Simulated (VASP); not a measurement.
# NbRh (P4/mmm) in VASP: settings compared

NbRh is run at these levels: LDA, r2SCAN; tasks: single point.

All numbers are computed with VASP 6.6.1; they aren't measurements. Logs are shortened: lines on timing, memory, paths and dates and some standing lists are left out, and cuts for length are marked.

## (1) The cell of the first run

Symmetry: P4/mmm, No. 123, tetragonal system. The conventional cell has a = 2.825 Å, b = 2.825 Å, c = 3.787 Å, α = 90.00°, β = 90.00°, γ = 90.00°. Within 3.6 Å of Rh (site symmetry 4/mmm) lie 8 Nb at 2.75 Å and 4 Rh at 2.83 Å. Within 3.6 Å of Nb (site symmetry 4/mmm) lie 8 Rh at 2.75 Å and 4 Nb at 2.83 Å.

## (2) Single point, LDA, non-collinear spin, zero start, spin-orbit coupling

The input, INCAR:

```
PREC = Accurate
ENCUT = 500
EDIFF = 1E-6
ISMEAR = -1
SIGMA = 0.0821
LREAL = F
LASPH = T
NELM = 200
ALGO = Normal
ISIF = 2
LWAVE = F
LCHARG = F
LNONCOLLINEAR = T
MAGMOM = 0 0 0 0 0 0
LORBIT = 11
LSORBIT = T
GGA_COMPAT = F
LORBMOM = T
LMAXMIX = 4
NBANDS = 40
```

The input, KPOINTS:

```
regular mesh
0
Gamma
  6 6 5
```

The input, POSCAR:

```
NbRh
1.0
    2.8253057500      0.0000000000      0.0000000000
    0.0000000000      2.8253057500      0.0000000000
    0.0000000000      0.0000000000      3.7866254800
Rh Nb
1 1
Direct
    0.5000000000      0.5000000000      0.5000000000
    0.0000000000      0.0000000000      0.0000000000
```

Potentials or basis: VASP PAW LDA potentials, release 64 (Rh_pv, Nb_sv).

Started as:

```
> cat potpaw_LDA.64/Rh_pv/POTCAR potpaw_LDA.64/Nb_sv/POTCAR > POTCAR
> mpirun -np 1 vasp_ncl > vasp.out
```

OUTCAR:

```text
PREC = Accurate
   ENCUT = 500
   EDIFF = 1E-6
   ISMEAR = -1
   LREAL = F
   LASPH = T
   NELM = 200
   ISIF = 2
   LNONCOLLINEAR = T
   LORBIT = 11
   LSORBIT = T

 ion  position               nearest neighbor table
   1  0.500  0.500  0.500-   2 2.75   2 2.75   2 2.75   2 2.75   2 2.75   2 2.75   2 2.75   2 2.75

   2  0.000  0.000  0.000-   1 2.75   1 2.75   1 2.75   1 2.75   1 2.75   1 2.75   1 2.75   1 2.75

  LATTYP: Found a simple tetragonal cell.
 ALAT       =     2.8253057500
 C/A-ratio  =     1.3402533443

  Lattice vectors:

 A1 = (   2.8253057500,   0.0000000000,   0.0000000000)
 A2 = (   0.0000000000,   2.8253057500,   0.0000000000)
 A3 = (   0.0000000000,   0.0000000000,   3.7866254800)

Analysis of symmetry for initial positions (statically):
=====================================================================
 Subroutine PRICEL returns:
 Original cell was already a primitive cell.

 Routine SETGRP: Setting up the symmetry group for a
 simple tetragonal supercell.

 Subroutine GETGRP returns: Found 16 space group operations
 (whereof 16 operations were pure point group operations)
 out of a pool of 16 trial point group operations.

The static configuration has the point symmetry D_4h.

Analysis of symmetry for dynamics (positions and initial velocities):
=====================================================================
 Subroutine PRICEL returns:
 Original cell was already a primitive cell.

 Routine SETGRP: Setting up the symmetry group for a
 simple tetragonal supercell.

 Subroutine GETGRP returns: Found 16 space group operations
 (whereof 16 operations were pure point group operations)
 out of a pool of 16 trial point group operations.

The dynamic configuration has the point symmetry D_4h.

Analysis of structural, dynamic, and magnetic symmetry:
=====================================================================
 Subroutine PRICEL returns:
 Original cell was already a primitive cell.

 Routine SETGRP: Setting up the symmetry group for a
 simple tetragonal supercell.

 Subroutine GETGRP returns: Found 16 space group operations
 (whereof 16 operations were pure point group operations)
 out of a pool of 16 trial point group operations.

The overall configuration has the point symmetry D_4h.

 Subroutine INISYM returns: Found 16 space group operations
 (whereof 16 operations are pure point group operations),
 and found     1 'primitive' translations

----------------------------------------------------------------------------------------

                                     Primitive cell

  volume of cell :      30.2262

  direct lattice vectors                    reciprocal lattice vectors
     2.825305750  0.000000000  0.000000000     0.353943993  0.000000000  0.000000000
     0.000000000  2.825305750  0.000000000     0.000000000  0.353943993  0.000000000
     0.000000000  0.000000000  3.786625480     0.000000000  0.000000000  0.264087379

  length of vectors
     2.825305750  2.825305750  3.786625480     0.353943993  0.353943993  0.264087379

  position of ions in fractional coordinates (direct lattice)
     0.500000000  0.500000000  0.500000000
     0.000000000  0.000000000  0.000000000

  ion indices of the primitive-cell ions
   primitive index   ion index
                 1           1
                 2           2

----------------------------------------------------------------------------------------

 KPOINTS: regular mesh

Automatic generation of k-mesh.
 Grid dimensions read from file:
 generate k-points for:    6    6    5

 Generating k-lattice:

  Cartesian coordinates                     Fractional coordinates (reciprocal lattice)
     0.058990666  0.000000000  0.000000000     0.166666667  0.000000000  0.000000000
     0.000000000  0.058990666  0.000000000     0.000000000  0.166666667  0.000000000
     0.000000000  0.000000000  0.052817476     0.000000000  0.000000000  0.200000000
[... 97 lines left out ...]

 number of electron      27.9999999 magnetization      -0.0000000     -0.0000000      0.0000000

 Free energy of the ion-electron system (eV)
  ---------------------------------------------------
  ext. energy  EPLUGINS =         0.00000000
  ---------------------------------------------------
  free energy    TOTEN  =       -21.04005111 eV

  energy without entropy =      -20.99190837  energy(sigma->0) =      -21.01597974

 E-fermi :  12.3817     XC(G=0): -13.7127

 val. band max:       12.3683503258   @ k =   0.5000   0.3333   0.2000
 cond. band min:      12.4273081322   @ k =   0.1667   0.0000   0.2000
 fundamental gap:      0.0589578064
 Fermi energy:        12.3816637579

 k-point     1 :       0.0000    0.0000    0.0000
  band No.  band energies     occupation
      1     -42.2820      1.00000
      2     -42.2820      1.00000
      3     -36.5426      1.00000
      4     -36.5426      1.00000
      5     -32.7935      1.00000
      6     -32.7935      1.00000
[... 1021 lines left out ...]
     39      22.7840      0.00000
     40      22.7840      0.00000

 [... further k-points ...]

------------------------ aborting loop because EDIFF is reached ----------------------------------------

  FORCE on cell =-STRESS in cart. coord.  units (eV):
  Direction    XX          YY          ZZ          XY          YZ          ZX
  --------------------------------------------------------------------------------------
  -------------------------------------------------------------------------------------
  Total       -0.4536880     -0.4536880      0.4215824      0.0000000     -0.0000000      0.0000000
  in kB      -24.0483148    -24.0483148     22.3465146      0.0000000     -0.0000000      0.0000000
  external PRESSURE =      -8.5833716 kB  Pullay stress =       0.0000000 kB

 VOLUME and BASIS-vectors are now :
 -----------------------------------------------------------------------------
  energy-cutoff  :      500.00
  volume of cell :       30.23
      direct lattice vectors                 reciprocal lattice vectors
     2.825305750  0.000000000  0.000000000     0.353943993  0.000000000  0.000000000
     0.000000000  2.825305750  0.000000000     0.000000000  0.353943993  0.000000000
     0.000000000  0.000000000  3.786625480     0.000000000  0.000000000  0.264087379

 POSITION                                       TOTAL-FORCE (eV/Angst)
 -----------------------------------------------------------------------------------
      1.41265      1.41265      1.89331         0.000000      0.000000      0.000000
      0.00000      0.00000      0.00000         0.000000      0.000000      0.000000
 -----------------------------------------------------------------------------------
    total drift:                                0.000000     -0.000000     -0.000000

  FREE ENERGIE OF THE ION-ELECTRON SYSTEM (eV)
  ---------------------------------------------------
  free  energy   TOTEN  =       -21.0400511117 eV

  energy  without entropy=      -20.9919083695  energy(sigma->0) =      -21.01597974

 orbital moment (x)

 # of ion     p       d       tot
 ----------------------------------------
  1        -0.000  -0.000  -0.000
  2         0.000   0.000   0.000
 ----------------------------------------
           -0.000   0.000   0.000

 orbital moment (y)

 # of ion     p       d       tot
 ----------------------------------------
  1         0.000   0.000   0.000
  2         0.000  -0.000  -0.000
 ----------------------------------------
            0.000  -0.000  -0.000

 orbital moment (z)

 # of ion     p       d       tot
 ----------------------------------------
  1         0.000   0.000   0.000
  2         0.000   0.000   0.000
 ----------------------------------------
            0.000   0.000   0.000

 Spin-Orbit-Coupling matrix elements

 Ion:    1  E_soc:     -0.3113488
 l=   1
     0.0000000    -0.0429304    -0.0426836
    -0.0429304     0.0000000    -0.0429304
    -0.0426836    -0.0429304     0.0000000
 l=   2
     0.0000000    -0.0015780     0.0000000    -0.0015780    -0.0072674
    -0.0015780     0.0000000    -0.0056408    -0.0015535    -0.0019356
     0.0000000    -0.0056408     0.0000000    -0.0056408     0.0000000
    -0.0015780    -0.0015535    -0.0056408     0.0000000    -0.0019356
    -0.0072674    -0.0019356     0.0000000    -0.0019356     0.0000000
 l=   3
     0.0000000     0.0000000     0.0000000     0.0000000     0.0000000     0.0000000     0.0000000
     0.0000000     0.0000000     0.0000000     0.0000000     0.0000000     0.0000000     0.0000000
     0.0000000     0.0000000     0.0000000     0.0000000     0.0000000     0.0000000     0.0000000
     0.0000000     0.0000000     0.0000000     0.0000000     0.0000000     0.0000000     0.0000000
     0.0000000     0.0000000     0.0000000     0.0000000     0.0000000     0.0000000     0.0000000
     0.0000000     0.0000000     0.0000000     0.0000000     0.0000000     0.0000000     0.0000000
     0.0000000     0.0000000     0.0000000     0.0000000     0.0000000     0.0000000     0.0000000

 Ion:    2  E_soc:     -0.1839240
 l=   1
     0.0000000    -0.0282219    -0.0284417
    -0.0282219     0.0000000    -0.0282219
    -0.0284417    -0.0282219     0.0000000
 l=   2
     0.0000000    -0.0003897     0.0000000    -0.0003897    -0.0019209
    -0.0003897     0.0000000    -0.0013415    -0.0004838    -0.0006047
     0.0000000    -0.0013415     0.0000000    -0.0013415     0.0000000
    -0.0003897    -0.0004838    -0.0013415     0.0000000    -0.0006047
    -0.0019209    -0.0006047     0.0000000    -0.0006047     0.0000000
 l=   3
     0.0000000     0.0000000     0.0000000     0.0000000     0.0000000     0.0000000     0.0000000
     0.0000000     0.0000000     0.0000000     0.0000000     0.0000000     0.0000000     0.0000000
     0.0000000     0.0000000     0.0000000     0.0000000     0.0000000     0.0000000     0.0000000
     0.0000000     0.0000000     0.0000000     0.0000000     0.0000000     0.0000000     0.0000000
     0.0000000     0.0000000     0.0000000     0.0000000     0.0000000     0.0000000     0.0000000
     0.0000000     0.0000000     0.0000000     0.0000000     0.0000000     0.0000000     0.0000000
     0.0000000     0.0000000     0.0000000     0.0000000     0.0000000     0.0000000     0.0000000

 total charge

# of ion       s       p       d       tot
------------------------------------------
    1        0.467   6.320   7.170  13.957
    2        2.230   6.025   2.471  10.727
--------------------------------------------------
tot          2.697  12.346   9.641  24.684

 magnetization (x)

# of ion       s       p       d       tot
------------------------------------------
    1        0.000  -0.000   0.000   0.000
    2        0.000   0.000   0.000   0.000
--------------------------------------------------
tot          0.000  -0.000   0.000   0.000

 magnetization (y)

# of ion       s       p       d       tot
------------------------------------------
    1        0.000   0.000   0.000   0.000
    2        0.000  -0.000   0.000   0.000
--------------------------------------------------
tot          0.000   0.000   0.000   0.000

 magnetization (z)

# of ion       s       p       d       tot
------------------------------------------
    1        0.000   0.000   0.000   0.000
    2        0.000   0.000  -0.000  -0.000
--------------------------------------------------
tot          0.000   0.000  -0.000  -0.000
```

It used 91 s of CPU time on 1 thread of Intel Xeon 8481C, with other jobs on the host.

Results:

| Quantity | Value |
| --- | --- |
| Free energy | -21.0401 eV |
| Pressure | -0.9 GPa |
| Net moment | 0.00 μB per cell |
| Valence electrons inside the program's atomic spheres | Rh 13.96; Nb 10.73 |

Stress tensor (GPa, compression positive):
```
-2.40  0.00  0.00
 0.00 -2.40  0.00
 0.00  0.00  2.23
```

Moments on the atoms (μB; x, y, z):
```
Rh  0.00 0.00 0.00
Nb  0.00 0.00 0.00
```

Caveat: the k points lie up to 0.37 Å⁻¹ apart.

(Part 1 of 2 ends here.)
